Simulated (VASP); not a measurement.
# SrMg (Pm-3m) in VASP: single point with PBEsol+D3(BJ)

Aim: the single point of SrMg with PBEsol+D3(BJ).

Program: VASP 6.6.1. These are calculated values, not measurements. Logs are shortened: lines on timing, memory, paths and dates and some standing lists are left out, and cuts for length are marked.

### 1 Starting point

It takes space group Pm-3m (No. 221, cubic). Conventional cell: a = 3.900 Å, b = 3.900 Å, c = 3.900 Å, α = 90.00°, β = 90.00°, γ = 90.00°. Sr (site symmetry m-3m) has 8 Mg at 3.38 Å as nearest neighbours. Mg (site symmetry m-3m) is surrounded by 8 Sr at 3.38 Å.

### 2 Single point, PBEsol+D3(BJ)

Contents of INCAR:

```
SYSTEM = SrMg
  PREC = Accurate
  ENCUT = 520
  EDIFF = 1E-6
  ISMEAR = 1
  SIGMA = 0.1
  LREAL = .False.
  LASPH = .True.
  NELM = 60
  ALGO = Normal
  ISIF = 2
  LWAVE = .False.
  LCHARG = .True.
  GGA = PS
  IVDW = 12
  LELF = .True.
  LVHAR = .True.
  NBANDS = 13
```

Contents of KPOINTS:

```
Automatic mesh
0
Gamma
  6 6 6
  0.5 0.5 0.5
```

Contents of POSCAR:

```
SrMg
1.0
    3.9000000000      0.0000000000      0.0000000000
    0.0000000000      3.9000000000      0.0000000000
    0.0000000000      0.0000000000      3.9000000000
Sr Mg
1 1
Direct
    0.5000000000      0.5000000000      0.5000000000
    0.0000000000      0.0000000000      0.0000000000
```

Potentials or basis: VASP PAW PBE potentials, release 64 (Sr_sv, Mg).

Run with:

```sh
$ cat potpaw_PBE.64/Sr_sv/POTCAR potpaw_PBE.64/Mg/POTCAR > POTCAR
$ mpirun -np 1 vasp_std > vasp.out
```

OUTCAR:

```text
SYSTEM = SrMg
   PREC = Accurate
   ENCUT = 520
   EDIFF = 1E-6
   ISMEAR = 1
   LREAL = .False.
   LASPH = .True.
   NELM = 60
   ISIF = 2
   GGA = PS
   IVDW = 12
 IVDW          = 12

 ion  position               nearest neighbor table
   1  0.500  0.500  0.500-   2 3.38   2 3.38   2 3.38   2 3.38   2 3.38   2 3.38   2 3.38   2 3.38

   2  0.000  0.000  0.000-   1 3.38   1 3.38   1 3.38   1 3.38   1 3.38   1 3.38   1 3.38   1 3.38

  LATTYP: Found a simple cubic cell.
 ALAT       =     3.9000000000

  Lattice vectors:

 A1 = (   3.9000000000,   0.0000000000,   0.0000000000)
 A2 = (   0.0000000000,   3.9000000000,   0.0000000000)
 A3 = (   0.0000000000,   0.0000000000,   3.9000000000)

Analysis of symmetry for initial positions (statically):
=====================================================================
 Subroutine PRICEL returns:
 Original cell was already a primitive cell.

 Routine SETGRP: Setting up the symmetry group for a
 simple cubic supercell.

 Subroutine GETGRP returns: Found 48 space group operations
 (whereof 48 operations were pure point group operations)
 out of a pool of 48 trial point group operations.

The static configuration has the point symmetry O_h .

Analysis of symmetry for dynamics (positions and initial velocities):
=====================================================================
 Subroutine PRICEL returns:
 Original cell was already a primitive cell.

 Routine SETGRP: Setting up the symmetry group for a
 simple cubic supercell.

 Subroutine GETGRP returns: Found 48 space group operations
 (whereof 48 operations were pure point group operations)
 out of a pool of 48 trial point group operations.

The dynamic configuration has the point symmetry O_h .

 Subroutine INISYM returns: Found 48 space group operations
 (whereof 48 operations are pure point group operations),
 and found     1 'primitive' translations

----------------------------------------------------------------------------------------

                                     Primitive cell

  volume of cell :      59.3190

  direct lattice vectors                    reciprocal lattice vectors
     3.900000000  0.000000000  0.000000000     0.256410256  0.000000000  0.000000000
     0.000000000  3.900000000  0.000000000     0.000000000  0.256410256  0.000000000
     0.000000000  0.000000000  3.900000000     0.000000000  0.000000000  0.256410256

  length of vectors
     3.900000000  3.900000000  3.900000000     0.256410256  0.256410256  0.256410256

  position of ions in fractional coordinates (direct lattice)
     0.500000000  0.500000000  0.500000000
     0.000000000  0.000000000  0.000000000

  ion indices of the primitive-cell ions
   primitive index   ion index
                 1           1
                 2           2

----------------------------------------------------------------------------------------

 KPOINTS: Automatic mesh

Automatic generation of k-mesh.
 Grid dimensions read from file:
 generate k-points for:    6    6    6

 Generating k-lattice:

  Cartesian coordinates                     Fractional coordinates (reciprocal lattice)
     0.042735043  0.000000000  0.000000000     0.166666667  0.000000000  0.000000000
     0.000000000  0.042735043  0.000000000     0.000000000  0.166666667  0.000000000
     0.000000000  0.000000000  0.042735043     0.000000000  0.000000000  0.166666667

  Length of vectors
     0.042735043  0.042735043  0.042735043

  Shift w.r.t. Gamma in fractional coordinates (k-lattice)
     0.500000000  0.500000000  0.500000000

 Subroutine IBZKPT returns following result:
 ===========================================

 Found     10 irreducible k-points:

 Following reciprocal coordinates:
            Coordinates               Weight
  0.083333  0.083333  0.083333      8.000000
  0.250000  0.083333  0.083333     24.000000
  0.416667  0.083333  0.083333     24.000000
  0.250000  0.250000  0.083333     24.000000
  0.416667  0.250000  0.083333     48.000000
  0.416667  0.416667  0.083333     24.000000
  0.250000  0.250000  0.250000      8.000000
  0.416667  0.250000  0.250000     24.000000
  0.416667  0.416667  0.250000     24.000000
  0.416667  0.416667  0.416667      8.000000
   k-points           NKPTS =     10   k-points in BZ     NKDIM =     10   number of bands    NBANDS=     13
   number of dos      NEDOS =    301   number of ions     NIONS =      2
   total plane-waves  NPLWV =  27000
   dimension x,y,z NGX =    30 NGY =   30 NGZ =   30
   dimension x,y,z NGXF=    60 NGYF=   60 NGZF=   60
   ions per type =               1   1
   NGX,Y,Z   is equivalent  to a cutoff of  12.79, 12.79, 12.79 a.u.
   NGXF,Y,Z  is equivalent  to a cutoff of  25.58, 25.58, 25.58 a.u.
 SYSTEM =  SrMg
   PREC   = accura    normal or accurate (medium, high low for compatibility)
   ISTART =      0    job   : 0-new  1-cont  2-samecut
   ICHARG =      2    charge: 1-file 2-atom 10-const
   ISPIN  =      1    spin polarized calculation?
   LNONCOLLINEAR =      F non collinear calculations
   LSORBIT =      F    spin-orbit coupling
   LASPH  =      T    aspherical Exc in radial PAW
   ENCUT  =  520.0 eV  38.22 Ry    6.18 a.u.   7.25  7.25  7.25*2*pi/ulx,y,z
   NELM   =     60;   NELMIN=  2; NELMDL= -5     # of ELM steps
   EDIFF  = 0.1E-05   stopping-criterion for ELM
   LREAL  =      F    real-space projection
[... 7 lines left out ...]
   TEBEG  =    0.0;   TEEND  =   0.0 temperature during run
   PSTRESS=    0.0 pullay stress
   NELECT =      12.0000    total number of electrons
   NUPDOWN=      -1.0000    fix difference up-down
   EMIN   =  10.00;   EMAX   =-10.00  energy-range for DOS
   EFERMI =   0.00;   METHOD = LEGACY
   ISMEAR =     1;   SIGMA  =   0.10  broadening in eV -4-tet -1-fermi 0-gaus
   EFERMI_NEDOS =   21; number of points for ismear=-14 and -15
   IALGO  =     38    algorithm
   IMIX   =      4    mixing-type and parameters
     AMIX     =   0.40;   BMIX     =  1.00
     AMIX_MAG =   1.60;   BMIX_MAG =  1.00
  volume/ion in A,a.u.               =      29.66       200.15
  Fermi-wavevector in a.u.,A,eV,Ry     =   0.961031  1.816085 12.566071  0.923580
  Thomas-Fermi vector in A             =   2.090367
   LORBIT       =      0    0 simple, 1 ext, 2 COOP (PROOUT), +10 PAW based schemes
   GGA     = PS    functional components
   LHFCALC =     F    Hartree Fock is set to
   AEXX    =    0.0000 exact exchange contribution
   IVDW    =    12    specifies the selected vdW correction
   LEPSILON=     F    determine dielectric tensor
   LRPA    =     F    only Hartree local field effects (RPA)
 non-spin polarized calculation
 Methfessel and Paxton  Order N= 1 SIGMA  =   0.10
  energy-cutoff  :      520.00
  volume of cell :       59.32
 maximum number of plane-waves:      1608
 NGX is ok and might be reduce to    30
   NGX = 15   NGY = 15   NGZ = 15

 number of electron      12.0000000 magnetization

 Free energy of the ion-electron system (eV)
  ---------------------------------------------------
  ext. energy  EPLUGINS =         0.00000000
  ---------------------------------------------------
  free energy    TOTEN  =        -3.51698260 eV

  energy without entropy =       -3.51582006  energy(sigma->0) =       -3.51659509

 E-fermi :   2.7722     XC(G=0):  -8.7212

 val. band max:        2.6050248604   @ k =   0.2500   0.0833   0.0833
 cond. band min:       2.8013701039   @ k =   0.2500   0.2500   0.0833
 fundamental gap:      0.1963452435
 Fermi energy:         2.7721901501

 k-point     1 :       0.0833    0.0833    0.0833
  band No.  band energies     occupation
      1     -32.7475      2.00000
      2     -14.7447      2.00000
      3     -14.7396      2.00000
      4     -14.7396      2.00000
      5      -2.3089      2.00000
      6       3.3272     -0.00000
      7       3.3272     -0.00000
      8       5.9532      0.00000
      9       6.7917      0.00000
     10       6.7917      0.00000
     11       8.2031      0.00000
     12       8.2031      0.00000
     13       8.7439      0.00000

 k-point     2 :       0.2500    0.0833    0.0833
  band No.  band energies     occupation
      1     -32.7399      2.00000
      2     -14.8752      2.00000
      3     -14.7297      2.00000
      4     -14.7269      2.00000
      5      -1.6524      2.00000
      6       2.6050      2.03960
      7       3.6697     -0.00000
      8       5.3578      0.00000
      9       5.6366      0.00000
     10       7.2408      0.00000
     11       7.7228      0.00000
     12       9.4723      0.00000
     13       9.5764      0.00000

 k-point     3 :       0.4167    0.0833    0.0833
  band No.  band energies     occupation
      1     -32.7323      2.00000
      2     -15.0040      2.00000
      3     -14.7167      2.00000
      4     -14.7143      2.00000
      5      -0.4867      2.00000
      6       1.0634      2.00000
      7       4.2182     -0.00000
      8       4.8335      0.00000
      9       5.2075      0.00000
     10       7.5580      0.00000
     11       8.7762      0.00000
     12       8.8713      0.00000
     13      10.2746      0.00000
[... 81 lines left out ...]
 k-point     9 :       0.4167    0.4167    0.2500
  band No.  band energies     occupation
      1     -32.7103      2.00000
      2     -14.9457      2.00000
      3     -14.9429      2.00000
      4     -14.8103      2.00000
      5       0.6953      2.00000
      6       2.2841      2.00000
      7       2.4105      2.00000
      8       4.4900     -0.00000
      9       5.7131      0.00000
     10       6.1608      0.00000
     11       6.7124      0.00000
     12       9.6661      0.00000
     13      10.0841      0.00000

 k-point    10 :       0.4167    0.4167    0.4167
  band No.  band energies     occupation
      1     -32.7030      2.00000
      2     -14.9285      2.00000
      3     -14.9251      2.00000
      4     -14.9251      2.00000
      5       1.3281      2.00000
      6       2.0370      2.00000
      7       2.0370      2.00000
      8       4.7309     -0.00000
      9       5.8551      0.00000
     10       6.2565      0.00000
     11       6.2565      0.00000
     12       9.9829      0.00000
     13       9.9829      0.00000

------------------------ aborting loop because EDIFF is reached ----------------------------------------

 Edisp (eV)   -0.61203

 E8    (eV) :    -0.4436

  FORCE on cell =-STRESS in cart. coord.  units (eV):
  Direction    XX          YY          ZZ          XY          YZ          ZX
  --------------------------------------------------------------------------------------
  -------------------------------------------------------------------------------------
  Total       1.21850     1.21850     1.21850     0.00000     0.00000    -0.00000
  in kB      32.91108    32.91108    32.91108     0.00000     0.00000    -0.00000
  external pressure =       32.91 kB  Pullay stress =        0.00 kB

 VOLUME and BASIS-vectors are now :
 -----------------------------------------------------------------------------
  energy-cutoff  :      520.00
  volume of cell :       59.32
      direct lattice vectors                 reciprocal lattice vectors
     3.900000000  0.000000000  0.000000000     0.256410256  0.000000000  0.000000000
     0.000000000  3.900000000  0.000000000     0.000000000  0.256410256  0.000000000
     0.000000000  0.000000000  3.900000000     0.000000000  0.000000000  0.256410256

 POSITION                                       TOTAL-FORCE (eV/Angst)
 -----------------------------------------------------------------------------------
      1.95000      1.95000      1.95000         0.000000      0.000000      0.000000
      0.00000      0.00000      0.00000         0.000000      0.000000      0.000000
 -----------------------------------------------------------------------------------
    total drift:                                0.000000      0.000000      0.000000

  FREE ENERGIE OF THE ION-ELECTRON SYSTEM (eV)
  ---------------------------------------------------
  free  energy   TOTEN  =        -4.1290094244 eV

  energy  without entropy=       -4.1278468797  energy(sigma->0) =       -4.12862191
```

Run time: 13 s. Hardware: 1 thread of Intel Xeon 6975P-C, shared host; peak memory 0.14 GiB.

Results:

| Quantity | Value |
| --- | --- |
| Free energy | -4.1290 eV |
| Pressure | 3.3 GPa |
| Band gap on the k mesh | none (metal or under the smearing width) |
| Dispersion energy per atom | -0.306 eV |

Caveat: three body term missing; the PAW data sets were made with another functional, which shifts forces and pressure a little; pairwise dispersion overbinds metals, which lowers pressure and volume.
